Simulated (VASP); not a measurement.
# A VASP study of CdSe (Cadmoselite) (optB86b-vdW): structure first, properties next, part 2 of 7

What structure and properties does optB86b-vdW give CdSe (Cadmoselite), and how near are they to the measured ones? The start is a cell from a database of measured crystal structures.

VASP 6.6.1, plane waves and PAW; the level of theory is named at each step.

So far, gap on the k-mesh (eV): step 2 (full relaxation (optB86b-vdW)) 0.487. The relaxed cell has a = 4.336, c = 7.096 Å (conventional setting).

**3. Second relaxation**

Level of this step: optB86b-vdW; plane waves and PAW (Cd, Se) (VASP).

A relaxation keeps the plane waves of the cell it began with, so it is repeated from the new cell, on a basis made for it.

Input file INCAR:

```
SYSTEM = CdSe
PREC = Accurate
ENCUT = 400
EDIFF = 1E-06
NELM = 100
ISMEAR = 0
SIGMA = 0.05
LREAL = .FALSE.
ALGO = Normal
GGA = MK
AGGAC = 0
LUSE_VDW = .TRUE.
PARAM1 = 0.1234
PARAM2 = 1
LASPH = .TRUE.
NBANDS = 24
LORBIT = 11
LWAVE = .FALSE.
LCHARG = .FALSE.
KPAR = 4
IBRION = 2
NSW = 60
ISIF = 3
EDIFFG = -0.01
```

Input file POSCAR:

```
CdSe
1.0
    4.3360081494      0.0000000000      0.0000000000
   -2.1680040747      3.7550932084      0.0000000000
    0.0000000000      0.0000000000      7.0960939201
Cd Se
2 2
Direct
    0.3333333333      0.6666666667      0.0009583298
    0.6666666667      0.3333333333      0.5009583298
    0.3333333333      0.6666666667      0.3758316702
    0.6666666667      0.3333333333      0.8758316702
```

Input file KPOINTS:

```
Automatic mesh
0
Gamma
6 6 3
0 0 0
```

PAW data sets: Cd and Se (PBE family, release 64).

On the command line:

```sh
mpirun -np 4 vasp_std
```

Log:

```text
[banner, memory and clock lines left out]
running    4 mpi-ranks, on    1 nodes
 distrk:  each k-point on    1 cores,    4 groups
 distr:  one band on    1 cores,    1 groups

 POSCAR found type information on POSCAR CdSe
 POSCAR found :  2 types and       4 ions
 [... a notice as in an earlier step ...]

 [... a notice as in an earlier step ...]

 LDA part: xc-table for (Slater+PW92), standard interpolation
 POSCAR, INCAR and KPOINTS ok, starting setup
 FFT: planning ... GRIDC
 FFT: planning ... GRID_SOFT
 FFT: planning ... GRID
 WAVECAR not read
 entering main loop
       N       E                     dE             d eps       ncg     rms          rms(c)
DAV:   1     0.214515966713E+03    0.21452E+03   -0.14874E+04   672   0.109E+03
DAV:   2     0.770883137331E+01   -0.20681E+03   -0.20112E+03   808   0.295E+02
DAV:   3    -0.205022534079E+01   -0.97591E+01   -0.97349E+01   776   0.662E+01
DAV:   4    -0.211690045596E+01   -0.66675E-01   -0.66658E-01   808   0.528E+00
DAV:   5    -0.211744853821E+01   -0.54808E-03   -0.54807E-03   800   0.425E-01    0.808E+00
DAV:   6    -0.138222773122E+01    0.73522E+00   -0.15525E+00   824   0.119E+01    0.647E+00
DAV:   7    -0.135273478467E+01    0.29493E-01   -0.52493E-01   800   0.378E+00    0.267E+00
DAV:   8    -0.135158615787E+01    0.11486E-02   -0.50241E-02   696   0.234E+00    0.332E-01
DAV:   9    -0.135131705877E+01    0.26910E-03   -0.73073E-03   840   0.101E+00    0.916E-02
DAV:  10    -0.135142836461E+01   -0.11131E-03   -0.77287E-04   712   0.305E-01    0.678E-02
DAV:  11    -0.135148283406E+01   -0.54469E-04   -0.15486E-04   720   0.839E-02    0.197E-02
DAV:  12    -0.135146875422E+01    0.14080E-04   -0.61404E-05   856   0.764E-02    0.603E-03
DAV:  13    -0.135146975110E+01   -0.99688E-06   -0.88882E-06   720   0.174E-02
   1 F= -.13514698E+01 E0= -.13514698E+01  d E =-.135147E+01
 curvature:   0.00 expect dE= 0.000E+00 dE for cont linesearch  0.000E+00
 trial: gam= 0.00000 g(F)=  0.154E-06 g(S)=  0.717E-07 ort = 0.000E+00 (trialstep = 0.100E+01)
 search vector abs. value=  0.226E-06
 reached required accuracy - stopping structural energy minimisation
```

Wall time 57 s (4 MPI ranks of AMD EPYC 7R13 (Zen 3), shared host); peak memory 1.6 GiB; 3.7 min of CPU time.

OUTCAR, selected parts (step 3):

```text
  LATTYP: Found a hexagonal cell.
 ALAT       =     4.3360081494
 C/A-ratio  =     1.6365499500

 Found     14 irreducible k-points:

   ENCUT  =  400.0 eV  29.40 Ry    5.42 a.u.   7.07  7.07 11.57*2*pi/ulx,y,z

   NELECT =      36.0000    total number of electrons

 E-fermi :   0.9123

 k-point     1 :       0.0000    0.0000    0.0000
  band No.  band energies     occupation
    ...
     14      -0.0756      2.00000
     15      -0.0756      2.00000
     16       0.5908      2.00000
     17       0.6517      2.00000
     18       0.6517      2.00000
     19       1.1389      0.00000
     20       2.7619      0.00000
     21       6.4555      0.00000
     22       6.4555      0.00000
     23       6.7107      0.00000
    ...

 k-point     2 :       0.1667   -0.0000    0.0000
  band No.  band energies     occupation
    ...
     14      -1.0990      2.00000
     15      -0.7627      2.00000
     16      -0.3826      2.00000
     17       0.3954      2.00000
     18       0.4677      2.00000
     19       2.4874      0.00000
     20       3.7047      0.00000
     21       5.8175      0.00000
     22       6.7959      0.00000
     23       6.8049      0.00000
    ...

Total vdW correction in eV:      7.5931537

  Total       -0.0013856     -0.0013856     -0.0014504      0.0000000      0.0000000      0.0000000
  in kB       -0.0192137     -0.0192137     -0.0201122      0.0000000      0.0000000      0.0000000
  external PRESSURE =      -0.0195132 kB  Pullay stress =       0.0000000 kB

  energy-cutoff  :      400.00
  volume of cell :      115.54
      direct lattice vectors                 reciprocal lattice vectors
     4.336008149  0.000000000  0.000000000     0.230626873  0.133152487  0.000000000
    -2.168004075  3.755093208  0.000000000     0.000000000  0.266304974  0.000000000
     0.000000000  0.000000000  7.096093920     0.000000000  0.000000000  0.140922599

 POSITION                                       TOTAL-FORCE (eV/Angst)
 -----------------------------------------------------------------------------------
     -0.00000      2.50340      0.00680        -0.000000     -0.000000     -0.000893
      2.16800      1.25170      3.55485         0.000000      0.000000     -0.000893
     -0.00000      2.50340      2.66694        -0.000000      0.000000      0.000893
      2.16800      1.25170      6.21498         0.000000      0.000000      0.000893
 -----------------------------------------------------------------------------------
    total drift:                               -0.000000      0.000000     -0.001164

  FREE ENERGIE OF THE ION-ELECTRON SYSTEM (eV)
  ---------------------------------------------------
  free  energy   TOTEN  =        -1.3514697511 eV

  energy  without entropy=       -1.3514697511  energy(sigma->0) =       -1.35146975

Total vdW correction in eV:      7.5932469

 total charge
# of ion       s       p       d       tot
------------------------------------------
    1        0.444   0.301   9.550  10.294
    2        0.444   0.301   9.550  10.294
    3        1.449   2.375   0.020   3.845
    4        1.449   2.375   0.020   3.845
--------------------------------------------------
tot          3.785   5.352  19.140  28.277

[... 5 parts as in an earlier step ...]

[... 7 further parts left out ...]
```

CONTCAR:

```
CdSe
   1.00000000000000
     4.3360081493999996    0.0000000000000000    0.0000000000000000
    -2.1680040746999998    3.7550932083999999    0.0000000000000000
     0.0000000000000000    0.0000000000000000    7.0960939201000004
  Cd              Se
     2     2
Direct
     0.3333333332999970    0.6666666667000030    0.0009583297999995
     0.6666666667000030    0.3333333332999970    0.5009583297999995
     0.3333333332999970    0.6666666667000030    0.3758316702000002
     0.6666666667000030    0.3333333332999970    0.8758316702000002
```

Little changed from the start: no atom moved by 0.005 Å and no cell edge by 0.1 %.

Numbers from this step:

| Item | Value |
| --- | --- |
| free energy (TOTEN) | -1.351 eV |
| Fermi energy | 0.9123 eV |
| pressure | -0.001951 GPa |
| SCF cycles over all ionic steps | 13 |

It ends with a largest force of 0.001 eV/Å and a pressure of 0.00 GPa. The volume moved by under 0.01 %: the run met its threshold at the first step.

**4. Density, ELF and potential (optB86b-vdW)**

A single point on the relaxed cell gives a clean self-consistent state, with density, ELF and potential written out.

INCAR, as its differences from that of step 3:

```diff
@@ -18,7 +18,5 @@
 LWAVE = .FALSE.
-LCHARG = .FALSE.
-KPAR = 4
-IBRION = 2
-NSW = 60
-ISIF = 3
-EDIFFG = -0.01
+LCHARG = .TRUE.
+ISIF = 2
+LELF = .TRUE.
+LVHAR = .TRUE.
```

POSCAR is that of step 3.

KPOINTS is that of step 3.

On the command line:

```sh
mpirun -np 4 vasp_std
```

Log:

```text
[banner, memory and clock lines left out]
running    4 mpi-ranks, on    1 nodes
 distrk:  each k-point on    4 cores,    1 groups
 distr:  one band on    1 cores,    4 groups

 POSCAR found type information on POSCAR CdSe
 POSCAR found :  2 types and       4 ions
 [... a notice as in an earlier step ...]

 [... a notice as in an earlier step ...]

 LDA part: xc-table for (Slater+PW92), standard interpolation
 POSCAR, INCAR and KPOINTS ok, starting setup
 FFT: planning ... GRIDC
 FFT: planning ... GRID_SOFT
 FFT: planning ... GRID
 WAVECAR not read
 entering main loop
       N       E                     dE             d eps       ncg     rms          rms(c)
[... 1 cycle as in an earlier step ...]
DAV:   2     0.770883137321E+01   -0.20681E+03   -0.20112E+03   808   0.295E+02
DAV:   3    -0.205022534091E+01   -0.97591E+01   -0.97349E+01   776   0.662E+01
DAV:   4    -0.211690045603E+01   -0.66675E-01   -0.66658E-01   808   0.528E+00
DAV:   5    -0.211744853817E+01   -0.54808E-03   -0.54807E-03   800   0.425E-01    0.808E+00
DAV:   6    -0.138222773146E+01    0.73522E+00   -0.15525E+00   824   0.119E+01    0.647E+00
DAV:   7    -0.135273478478E+01    0.29493E-01   -0.52493E-01   800   0.378E+00    0.267E+00
DAV:   8    -0.135158615793E+01    0.11486E-02   -0.50241E-02   696   0.234E+00    0.332E-01
DAV:   9    -0.135131705878E+01    0.26910E-03   -0.73073E-03   840   0.101E+00    0.916E-02
DAV:  10    -0.135142836473E+01   -0.11131E-03   -0.77287E-04   712   0.305E-01    0.678E-02
DAV:  11    -0.135148283418E+01   -0.54469E-04   -0.15486E-04   720   0.839E-02    0.197E-02
DAV:  12    -0.135146875432E+01    0.14080E-04   -0.61404E-05   856   0.764E-02    0.603E-03
DAV:  13    -0.135146975112E+01   -0.99679E-06   -0.88882E-06   720   0.174E-02
   1 F= -.13514698E+01 E0= -.13514698E+01  d E =-.315833E-12
```

Wall time 35 s (4 MPI ranks); peak memory 0.85 GiB.

Parts of OUTCAR (step 4):

```text
 Found     14 irreducible k-points:

   NELECT =      36.0000    total number of electrons

 E-fermi :   0.9123

Total vdW correction in eV:      7.5931537

  Total       -0.0013856     -0.0013856     -0.0014504      0.0000000      0.0000000      0.0000000
  in kB       -0.0192138     -0.0192138     -0.0201121      0.0000000      0.0000000      0.0000000
  external PRESSURE =      -0.0195132 kB  Pullay stress =       0.0000000 kB

 POSITION                                       TOTAL-FORCE (eV/Angst)
 -----------------------------------------------------------------------------------
     -0.00000      2.50340      0.00680         0.000000      0.000000     -0.000893
      2.16800      1.25170      3.55485        -0.000000     -0.000000     -0.000893
     -0.00000      2.50340      2.66694         0.000000     -0.000000      0.000893
      2.16800      1.25170      6.21498         0.000000     -0.000000      0.000893
 -----------------------------------------------------------------------------------
    total drift:                               -0.000000      0.000000     -0.001164

Total vdW correction in eV:      7.5932469

[... 19 parts as in an earlier step ...]
```

This step gave:

| Quantity | Value |
| --- | --- |
| SCF cycles | 13 |

Valence electrons inside each PAW sphere by angular momentum. Sphere charges, by row:

```csv
atom,s (e),p (e),d (e),tot (e)
Cd1,0.444,0.301,9.55,10.29
Cd2,0.444,0.301,9.55,10.29
Se3,1.449,2.375,0.02,3.845
Se4,1.449,2.375,0.02,3.845
```

ELF in the ac plane at fractional y = 0.333, with atoms of Cd and Se within 0.2 Å of it. It is the smooth field of the valence electrons, not physical close to the nuclei.

Values, 22 rows by 14 columns, each cell a mean:
```
0.26 0.17 0.17 0.17 0.22 0.48 0.75 0.85 0.83 0.80 0.82 0.85 0.80 0.59
0.34 0.18 0.15 0.17 0.27 0.60 0.81 0.85 0.75 0.62 0.70 0.83 0.84 0.70
0.40 0.18 0.12 0.16 0.32 0.66 0.83 0.82 0.67 0.46 0.59 0.80 0.84 0.75
0.40 0.16 0.08 0.13 0.32 0.64 0.80 0.83 0.77 0.68 0.73 0.82 0.82 0.72
0.32 0.12 0.05 0.09 0.25 0.54 0.74 0.83 0.85 0.85 0.85 0.84 0.77 0.63
0.19 0.06 0.02 0.04 0.14 0.37 0.58 0.74 0.81 0.83 0.82 0.76 0.63 0.45
0.09 0.03 0.02 0.02 0.07 0.18 0.29 0.39 0.43 0.44 0.44 0.41 0.32 0.22
0.07 0.04 0.02 0.03 0.06 0.12 0.17 0.19 0.20 0.21 0.21 0.19 0.18 0.14
0.11 0.09 0.09 0.09 0.10 0.15 0.19 0.25 0.23 0.18 0.21 0.26 0.21 0.16
0.16 0.20 0.24 0.22 0.17 0.17 0.23 0.23 0.09 0.03 0.06 0.19 0.26 0.18
0.23 0.35 0.43 0.39 0.27 0.19 0.24 0.17 0.03 0.00 0.01 0.12 0.25 0.19
0.35 0.53 0.61 0.57 0.41 0.23 0.22 0.20 0.05 0.01 0.03 0.15 0.24 0.19
0.46 0.63 0.68 0.65 0.52 0.29 0.19 0.24 0.19 0.14 0.17 0.24 0.20 0.22
0.53 0.66 0.70 0.68 0.58 0.36 0.20 0.20 0.26 0.29 0.28 0.22 0.18 0.27
0.52 0.62 0.65 0.63 0.55 0.36 0.21 0.16 0.18 0.20 0.19 0.16 0.18 0.29
0.42 0.52 0.57 0.54 0.46 0.30 0.17 0.11 0.11 0.13 0.12 0.11 0.14 0.24
0.26 0.35 0.40 0.37 0.29 0.17 0.09 0.05 0.04 0.04 0.04 0.04 0.07 0.13
0.13 0.18 0.20 0.19 0.14 0.08 0.04 0.02 0.02 0.02 0.02 0.02 0.03 0.06
0.09 0.12 0.13 0.13 0.10 0.07 0.05 0.06 0.07 0.08 0.08 0.06 0.05 0.06
0.12 0.15 0.17 0.16 0.13 0.12 0.15 0.25 0.32 0.37 0.34 0.27 0.18 0.12
0.16 0.17 0.19 0.18 0.16 0.20 0.34 0.55 0.63 0.66 0.65 0.58 0.41 0.23
0.19 0.17 0.19 0.18 0.18 0.31 0.56 0.76 0.80 0.81 0.80 0.78 0.64 0.39
```
Columns run along a (4.3 Å), rows up along c (7.1 Å). Atoms in or near the plane, at fractional coordinates: Cd at (0.67, 0.50), Se at (0.67, 0.88).

Valence density in the ac plane at fractional y = 0.333, with atoms of Cd and Se within 0.2 Å of it. It is the smooth field of the valence electrons, not physical close to the nuclei.

Ten steps, logarithmic in the rise over the least value, from '0' (-0.1 e/Å³) to '9' (8.8 e/Å³), each cell a mean:
```
22222344555543
32222345434543
22222345403543
22222345444543
22122234555433
21112233444432
21111223333322
21111223444322
22112234676532
22222246898743
22222347999853
32333347899753
33333335777643
33333333454432
23332222233222
22222222222222
22222221111112
22222211111111
22222211111111
22222222222222
22222222333322
22322233444433
```
Columns run along a (4.3 Å), rows up along c (7.1 Å). Atoms in or near the plane, at fractional coordinates: Cd at (0.67, 0.50), Se at (0.67, 0.88).

Electrostatic potential energy in the ac plane at fractional y = 0.333, with atoms of Cd and Se within 0.2 Å of it. With pseudopotentials it is smooth inside the atoms' cores, unlike the true potential.

Ten even steps from '0' (-42 eV) to '9' (5 eV), each cell a mean:
```
99899985100489
99999971010068
99999970042058
99999982000169
99999986201589
99999998777899
99999999888999
99999998777899
99999987666789
99999976666678
99999876656678
99999876666678
99999986666678
99999998777789
99999999888999
99999999999999
99999999999999
99999999999999
99999999999999
99999999999999
99999999999999
99889998767899
```
Columns run along a (4.3 Å; values clipped at the 3rd and 97th percentile), rows up along c (7.1 Å). Atoms in or near the plane, at fractional coordinates: Cd at (0.67, 0.50), Se at (0.67, 0.88).

In this run the pressure is 0.00 GPa, small enough to go on.

(Part 2 of 7 ends here.)

[Lines on the potential files, build, host, timing and source positions are cut from VASP's logs without a mark.]

[Logs are printed without paths, hosts, clocks, repeated set-up lines and the standing remarks that a program may print on its own settings, such as how far it seeks lower states.]

[Hosts, paths, dates, database ids (printed as entryN), source tags and the programs' standing remarks are cut or masked in the printed files.]

[A measured line is paired with the nearest computed mode of its activity, which favours agreement.]

[In band tables of VASP the shares of atoms and orbitals are scaled to a sum of 1 inside the atoms' spheres.]
